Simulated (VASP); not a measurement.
# TiRh: relaxation of cell and atoms with PBE

Crystal: TiRh.

```
Ti Rh
1.0
     3.11520    0.00000    0.00000
     0.00000    3.11520    0.00000
     0.00000    0.00000    3.11520
Ti Rh
1 1
Cartesian
  1.5576 1.5576 1.5576
  0.0000 0.0000 0.0000
```

The cell comes from a database or a generator and needn't be the stable form of this composition.

```
Program                : VASP 6.6.1
Task                   : relaxation of cell and atoms
Functional             : PBE
Potentials or basis    : VASP PAW PBE potentials, release 64 (Ti_sv, Rh_pv)
Cutoff                 : 600 eV
k mesh                 : 14 × 14 × 14
Occupations            : gaussian, width 0.1 eV
Spin                   : no spin polarisation
Dipole correction      : no
Further INCAR settings : ALGO = Normal; EDIFF = 1e-07; IBRION = 2; EDIFFG = -0.005; NSW = 100; ISIF = 3
```

```
Relaxed volume                         : 15.02 Å³/atom
Relaxed cell                           : a = 3.109 Å, b = 3.109 Å, c = 3.109 Å, α = 90.00°, β = 90.00°, γ = 90.00°
Space group after relaxing (to 0.05 Å) : Pm-3m (No. 221)
Energy gained by relaxing              : 0.3 meV/atom
Ionic steps                            : 3
Pressure after relaxing                : 0.0 GPa
Band gap on the k mesh                 : none (metal or under the smearing width)
```

Step by step:
| step | energy change (eV) | largest force (eV/Å) | pressure (GPa) | volume (Å³) |
| --- | --- | --- | --- | --- |
| 1 | 0.0000 | 0.0000 | -1.11 | 30.23 |
| 2 | 0.0009 | 0.0000 | 1.78 | 29.78 |
| 3 | -0.0006 | 0.0000 | -0.01 | 30.05 |

Final structure:
```
Ti Rh
1.0
     3.10895    0.00000    0.00000
     0.00000    3.10895    0.00000
     0.00000    0.00000    3.10895
Ti Rh
1 1
Direct
  0.50000 0.50000 0.50000
  0.00000 0.00000 0.00000
```

Levels at points of the mesh, in eV from the Fermi level:
```tsv
k point	band 11	band 12	band 13	band 14	band 15	band 16
(0.00, 0.00, 0.00)	-2.37	-2.37	-2.37	0.74	0.74	2.39
(0.50, 0.00, 0.00)	-2.66	-2.66	-1.73	-1.15	0.25	0.25
(0.50, 0.50, 0.00)	-3.65	-0.86	-0.08	0.67	0.67	1.14
(0.50, 0.50, 0.50)	-1.83	-1.83	-1.83	-0.80	-0.80	2.35
```

Run time: 2.2 min on 1 thread of AMD EPYC 9R14 (Zen 4), with other jobs on the host, peak memory 0.2 GiB.
